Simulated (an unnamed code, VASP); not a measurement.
# Cross-check of TePb between VASP and the unnamed code

Aim: how closely do two programs agree when they are given the same cell, functional and k mesh? The cell is taken from a series of runs on this material, whose earlier steps may have relaxed, scaled, displaced or heated it; both programs get it as it stands.

Program: the unnamed code. Level of theory: plane waves, with VASP 6.6.1 beside it; PBE. Results are calculated unless marked as measured.

**1. The structure**

It takes space group Immm (No. 71, orthorhombic). Conventional cell: a = 4.506 Å, b = 4.730 Å, c = 6.572 Å, α = 90.00°, β = 90.00°, γ = 90.00°. Nearest to Te lie 6 Pb at 3.27 to 3.29 Å. Pb has 6 Te at 3.27 to 3.29 Å nearest. Farther neighbours and most contacts between anions are not listed.

**2. VASP: zone-centre phonons, PBE**

Second derivatives magnify differences that forces hide, and they need a tight electronic threshold.

Lines of VASP's logs that name or quote its potential files are left out.

INCAR reads:

```
SYSTEM = TePb
PREC = Accurate
ENCUT = 500
EDIFF = 1E-08
NELM = 120
ISMEAR = 0
SIGMA = 0.01
LREAL = .FALSE.
ALGO = Normal
GGA = PE
NBANDS = 16
LORBIT = 11
LWAVE = .FALSE.
LCHARG = .FALSE.
ISIF = 2
IBRION = 8
LASPH = .TRUE.
GGA_COMPAT = .FALSE.
EFERMI = MIDGAP
KPAR = 2
```

POSCAR reads:

```
TePb
1.0
   -0.0793201419      3.2654887606      3.2862091498
    3.2654887606     -0.0793201419      3.2862091498
    3.1861686187      3.1861686187      0.0000000000
Te Pb
1 1
Direct
    0.5000000000      0.5000000000      0.5000000000
    0.0000000000      0.0000000000      0.0000000000
```

KPOINTS reads:

```
Automatic mesh
0
Gamma
16 16 16
0 0 0
```

Potentials, in the order of the species: Te and Pb_d (PBE family, release 64).

The run is started by

```
$ mpirun -np 2 vasp_std
```

Numbers of over 12 decimals in the logs are rounded to 6 here.

Log:

```text
[banner, memory and clock lines left out]
running    2 mpi-ranks, on    1 nodes
 distrk:  each k-point on    1 cores,    2 groups
 distr:  one band on    1 cores,    1 groups

 POSCAR found type information on POSCAR TePb
 POSCAR found :  2 types and       2 ions
 LDA part: xc-table for (Slater+PW92), standard interpolation
 POSCAR, INCAR and KPOINTS ok, starting setup
 FFT: planning ... GRIDC
 FFT: planning ... GRID_SOFT
 FFT: planning ... GRID
 WAVECAR not read
 entering main loop
       N       E                     dE             d eps       ncg     rms          rms(c)
DAV:   1     0.147768155432E+03    0.14777E+03   -0.89855E+03 19888   0.116E+03
DAV:   2     0.223752501356E+01   -0.14553E+03   -0.14190E+03 21520   0.301E+02
DAV:   3    -0.740498615880E+01   -0.96425E+01   -0.95884E+01 25680   0.827E+01
DAV:   4    -0.764552264506E+01   -0.24054E+00   -0.24048E+00 25880   0.159E+01
DAV:   5    -0.765440788187E+01   -0.88852E-02   -0.88851E-02 28656   0.251E+00    0.306E+00
DAV:   6    -0.751546881352E+01    0.13894E+00   -0.33058E-01 28472   0.397E+00    0.188E+00
DAV:   7    -0.751178280767E+01    0.36860E-02   -0.91227E-02 26352   0.148E+00    0.901E-01
DAV:   8    -0.751396025309E+01   -0.21774E-02   -0.10609E-02 25176   0.106E+00    0.127E-01
DAV:   9    -0.751380347675E+01    0.15678E-03   -0.14443E-03 31232   0.384E-01    0.520E-02
DAV:  10    -0.751385346853E+01   -0.49992E-04   -0.15874E-04 24304   0.888E-02    0.205E-02
DAV:  11    -0.751386060964E+01   -0.71411E-05   -0.20201E-05 27744   0.318E-02    0.750E-03
DAV:  12    -0.751386089726E+01   -0.28762E-06   -0.11166E-06 24744   0.129E-02    0.525E-03
DAV:  13    -0.751386071521E+01    0.18206E-06   -0.24905E-07 25928   0.387E-03    0.156E-03
DAV:  14    -0.751386072206E+01   -0.68467E-08   -0.95144E-08 24608   0.260E-03
   1 F= -.75138607E+01 E0= -.75138607E+01  d E =0.000000E+00
 Linear response reoptimize wavefunctions to high precision
DAV:   1    -0.751386074585E+01   -0.23790E-07   -0.81334E-09 26504   0.723E-04
DAV:   2    -0.751386074589E+01   -0.44338E-10   -0.37707E-10 15896   0.117E-04
 Linear response DOF=           4
 Linear response progress:
  Degree of freedom:   1/  4
       N       E                     dE             d eps       ncg     rms          rms(c)
RMM:   1    -0.501397383207E-01   -0.50140E-01    0.46662E-02 74500   0.859E-01
RMM:   2    -0.485676792508E-01    0.15721E-02   -0.11196E-03 63204   0.292E-01    0.536E-02
RMM:   3    -0.490507294988E-01   -0.48305E-03   -0.71721E-04 68092   0.129E-01    0.493E-02
RMM:   4    -0.492703402919E-01   -0.21961E-03   -0.40333E-05 63611   0.418E-02    0.238E-02
RMM:   5    -0.494677963424E-01   -0.19746E-03   -0.12945E-05 63438   0.252E-02    0.382E-03
RMM:   6    -0.494722508435E-01   -0.44545E-05   -0.92839E-07 66861   0.791E-03    0.160E-03
RMM:   7    -0.494703386848E-01    0.19122E-05   -0.17324E-07 62243   0.304E-03    0.369E-04
RMM:   8    -0.494717297689E-01   -0.13911E-05   -0.29306E-08 66271   0.108E-03    0.331E-04
RMM:   9    -0.494716120570E-01    0.11771E-06   -0.12240E-08 68301   0.425E-04    0.253E-04
RMM:  10    -0.494713157176E-01    0.29634E-06   -0.78687E-09 61839   0.187E-04    0.353E-05
RMM:  11    -0.494712751189E-01    0.40599E-07   -0.69646E-09 68610   0.732E-05    0.955E-06
RMM:  12    -0.494712631623E-01    0.11957E-07   -0.88068E-09 68053   0.312E-05    0.674E-06
RMM:  13    -0.494712679835E-01   -0.48212E-08   -0.10389E-08 56648   0.164E-05    0.348E-06
 first order change of Fermi-energy   0.27258E-03
 force on displaced ion       1 direction 1 :  -0.340  -0.221   0.000
 Linear response progress:
  Degree of freedom:   2/  4
       N       E                     dE             d eps       ncg     rms          rms(c)
RMM:   1    -0.501501729236E-01   -0.50150E-01    0.46904E-02 41648   0.846E-01
RMM:   2    -0.486304582434E-01    0.15197E-02   -0.12066E-03 35683   0.286E-01    0.525E-02
RMM:   3    -0.490993824215E-01   -0.46892E-03   -0.69252E-04 38210   0.126E-01    0.477E-02
RMM:   4    -0.493186372221E-01   -0.21925E-03   -0.39207E-05 35749   0.409E-02    0.229E-02
RMM:   5    -0.495133139816E-01   -0.19468E-03   -0.12685E-05 35726   0.246E-02    0.380E-03
RMM:   6    -0.495177250810E-01   -0.44111E-05   -0.90687E-07 37657   0.775E-03    0.160E-03
RMM:   7    -0.495152609162E-01    0.24642E-05   -0.16739E-07 35024   0.305E-03    0.382E-04
RMM:   8    -0.495169258332E-01   -0.16649E-05   -0.24655E-08 36405   0.108E-03    0.311E-04
RMM:   9    -0.495168063862E-01    0.11945E-06   -0.70837E-09 38414   0.418E-04    0.234E-04
RMM:  10    -0.495164345654E-01    0.37182E-06    0.25304E-09 35081   0.184E-04    0.158E-05
RMM:  11    -0.495163798285E-01    0.54737E-07    0.12618E-09 38963   0.721E-05    0.898E-06
RMM:  12    -0.495163801255E-01   -0.29703E-09    0.24510E-09 38323   0.299E-05    0.271E-06
 first order change of Fermi-energy   0.29407E-03
 force on displaced ion       1 direction 3 :  -0.000  -0.000  -0.170
 Linear response progress:
  Degree of freedom:   3/  4
       N       E                     dE             d eps       ncg     rms          rms(c)
RMM:   1    -0.334865282962E+00   -0.33487E+00   -0.24338E-01 48449   0.499E+00
RMM:   2    -0.336531547322E+00   -0.16663E-02   -0.69135E-03 55661   0.740E-01    0.561E-02
RMM:   3    -0.336297160381E+00    0.23439E-03   -0.73895E-04 64081   0.222E-01    0.339E-02
RMM:   4    -0.335908420028E+00    0.38874E-03   -0.70681E-05 61521   0.766E-02    0.365E-03
RMM:   5    -0.335895652056E+00    0.12768E-04   -0.99286E-06 63337   0.244E-02    0.184E-03
RMM:   6    -0.335907062275E+00   -0.11410E-04   -0.15578E-06 63046   0.925E-03    0.706E-04
RMM:   7    -0.335911314333E+00   -0.42521E-05   -0.24232E-07 63092   0.346E-03    0.154E-04
RMM:   8    -0.335910988504E+00    0.32583E-06   -0.58725E-08 63669   0.143E-03    0.423E-05
RMM:   9    -0.335911665878E+00   -0.67737E-06   -0.15326E-08 64976   0.587E-04    0.228E-05
RMM:  10    -0.335911743106E+00   -0.77228E-07   -0.41954E-09 64613   0.269E-04    0.645E-06
RMM:  11    -0.335911736238E+00    0.68677E-08   -0.61727E-10 64863   0.134E-04    0.707E-06
 first order change of Fermi-energy   0.13366E-03
 force on displaced ion       2 direction 1 :  -0.335  -0.224   0.000
 Linear response progress:
  Degree of freedom:   4/  4
       N       E                     dE             d eps       ncg     rms          rms(c)
RMM:   1    -0.334907992721E+00   -0.33491E+00   -0.24407E-01 27299   0.499E+00
RMM:   2    -0.336590140751E+00   -0.16821E-02   -0.69826E-03 31325   0.729E-01    0.532E-02
RMM:   3    -0.336367660998E+00    0.22248E-03   -0.71767E-04 35986   0.218E-01    0.323E-02
RMM:   4    -0.335994319830E+00    0.37334E-03   -0.71209E-05 34588   0.757E-02    0.346E-03
RMM:   5    -0.335980261092E+00    0.14059E-04   -0.98677E-06 35468   0.244E-02    0.189E-03
RMM:   6    -0.335994259805E+00   -0.13999E-04   -0.16384E-06 35250   0.940E-03    0.658E-04
RMM:   7    -0.335998471476E+00   -0.42117E-05   -0.24544E-07 35263   0.351E-03    0.175E-04
RMM:   8    -0.335998268476E+00    0.20300E-06   -0.55741E-08 35590   0.145E-03    0.472E-05
RMM:   9    -0.335998936068E+00   -0.66759E-06   -0.18946E-08 36526   0.585E-04    0.210E-05
RMM:  10    -0.335999077658E+00   -0.14159E-06   -0.10545E-08 36063   0.267E-04    0.536E-06
RMM:  11    -0.335999054587E+00    0.23071E-07   -0.48826E-09 36382   0.133E-04    0.637E-06
RMM:  12    -0.335999080308E+00   -0.25721E-07   -0.72741E-10 36451   0.774E-05    0.399E-06
RMM:  13    -0.335999085467E+00   -0.51590E-08   -0.14792E-09 35296   0.497E-05    0.148E-06
 first order change of Fermi-energy  -0.67030E-04
 force on displaced ion       2 direction 3 :   0.000   0.000  -0.170
 Linear response finished
```

From OUTCAR (step 2):

```text
ion  position               nearest neighbor table
   1  0.500  0.500  0.500-   2 3.27   2 3.27   2 3.27   2 3.27   2 3.29   2 3.29
   2  0.000  0.000  0.000-   1 3.27   1 3.27   1 3.27   1 3.27   1 3.29   1 3.29

  LATTYP: Found a body centered orthorhombic cell.
 ALAT       =     4.5059228726
 B/A-ratio  =     1.0497902976
 C/A-ratio  =     1.4586175763

 Subroutine GETGRP returns: Found  8 space group operations
 (whereof  8 operations were pure point group operations)

The static configuration has the point symmetry D_2h.

 Found    621 irreducible k-points:

   k-points           NKPTS =    621   k-points in BZ     NKDIM =    621   number of bands    NBANDS=     16

   dimension x,y,z NGX =    36 NGY =   36 NGZ =   36
   dimension x,y,z NGXF=    72 NGYF=   72 NGZF=   72

   ENCUT  =  500.0 eV  36.75 Ry    6.06 a.u.   8.45  8.45  8.22*2*pi/ulx,y,z

   NELECT =      20.0000    total number of electrons

 k-points in reciprocal lattice and weights: Automatic mesh
   0.00000000  0.00000000  0.00000000       0.000
   0.06250000  0.00000000  0.00000000       0.001
   0.12500000  0.00000000  0.00000000       0.001
   0.18750000  0.00000000  0.00000000       0.001
   0.25000000  0.00000000  0.00000000       0.001
   0.31250000  0.00000000  0.00000000       0.001
   0.37500000  0.00000000  0.00000000       0.001
   0.43750000  0.00000000  0.00000000       0.001
   0.50000000  0.00000000  0.00000000       0.000
[...]
0.25000000  0.25000000  0.50000000       0.000
  -0.25000000  0.25000000  0.50000000       0.000

 average (electrostatic) potential at core
       1 -88.5615       2 -92.0862

  Total        0.2856664      0.2856664     -0.0169453      0.3027631      0.0000000      0.0000000
  in kB        6.5343812      6.5343812     -0.3876087      6.9254551      0.0000000      0.0000000
  external PRESSURE =       4.2270512 kB  Pullay stress =       0.0000000 kB

  energy-cutoff  :      500.00
  volume of cell :       70.04
      direct lattice vectors                 reciprocal lattice vectors
    -0.079320142  3.265488761  3.286209150    -0.149485371  0.149485371  0.152150997
     3.265488761 -0.079320142  3.286209150     0.149485371 -0.149485371  0.152150997
     3.186168619  3.186168619  0.000000000     0.156928292  0.156928292 -0.152150997

 POSITION                                       TOTAL-FORCE (eV/Angst)
 -----------------------------------------------------------------------------------
      3.18617      3.18617      3.28621         0.000000      0.000000     -0.000000
      0.00000      0.00000      0.00000         0.000000     -0.000000      0.000000
 -----------------------------------------------------------------------------------
    total drift:                               -0.000000      0.000000      0.000000

 Eigenvectors and eigenvalues of the dynamical matrix
 ----------------------------------------------------

   1 f  =    1.317234 THz     8.276427 2PiTHz   43.938207 cm-1     5.447641 meV
             X         Y         Z           dx          dy          dz
      3.186169  3.186169  3.286209    -0.556507   -0.556507    0.000000
      0.000000  0.000000  0.000000     0.436233    0.436233   -0.000000

   2 f  =    0.725413 THz     4.557905 2PiTHz   24.197175 cm-1     3.000066 meV
             X         Y         Z           dx          dy          dz
      3.186169  3.186169  3.286209     0.000000   -0.000000   -0.786145
      0.000000  0.000000  0.000000     0.000000    0.000000    0.618042

   3 f  =    0.600401 THz     3.772433 2PiTHz   20.027232 cm-1     2.483059 meV
             X         Y         Z           dx          dy          dz
      3.186169  3.186169  3.286209     0.564000   -0.564000    0.000000
      0.000000  0.000000  0.000000    -0.426503    0.426503    0.000000

   4 f/i=    0.000637 THz     0.004002 2PiTHz    0.021247 cm-1     0.002634 meV
             X         Y         Z           dx          dy          dz
      3.186169  3.186169  3.286209    -0.000000   -0.000000    0.618042
      0.000000  0.000000  0.000000    -0.000000   -0.000000    0.786145

   5 f/i=    0.000711 THz     0.004466 2PiTHz    0.023709 cm-1     0.002940 meV
             X         Y         Z           dx          dy          dz
      3.186169  3.186169  3.286209    -0.436233   -0.436233   -0.000000
      0.000000  0.000000  0.000000    -0.556507   -0.556507   -0.000000

   6 f/i=    0.010753 THz     0.067562 2PiTHz    0.358676 cm-1     0.044470 meV
             X         Y         Z           dx          dy          dz
      3.186169  3.186169  3.286209     0.426503   -0.426503   -0.000000
      0.000000  0.000000  0.000000     0.564000   -0.564000   -0.000000

 ELASTIC MODULI CONTR FROM IONIC RELAXATION (kBar)
 Direction    XX          YY          ZZ          XY          YZ          ZX
 --------------------------------------------------------------------------------
 XX           0.0000      0.0000      0.0000      0.0000      0.0000      0.0000
 YY           0.0000      0.0000      0.0000      0.0000      0.0000      0.0000
 ZZ           0.0000      0.0000      0.0000      0.0000      0.0000      0.0000
 XY           0.0000      0.0000      0.0000      0.0000      0.0000      0.0000
 YZ           0.0000      0.0000      0.0000      0.0000      0.0000      0.0000
 ZX           0.0000      0.0000      0.0000      0.0000      0.0000      0.0000
 --------------------------------------------------------------------------------
```

(Part 1 of 2 ends here.)

[Lines on the potential files, build, host, timing and source positions are cut from VASP's logs without a mark.]

[Logs are printed without paths, hosts, clocks, repeated set-up lines and the standing remarks that a program may print on its own settings, such as how far it seeks lower states.]

[Hosts, paths, dates, database ids (printed as entryN), source tags and the programs' standing remarks are cut or masked in the printed files.]

[VASP runs that did not converge can be left out without a line of their own.]
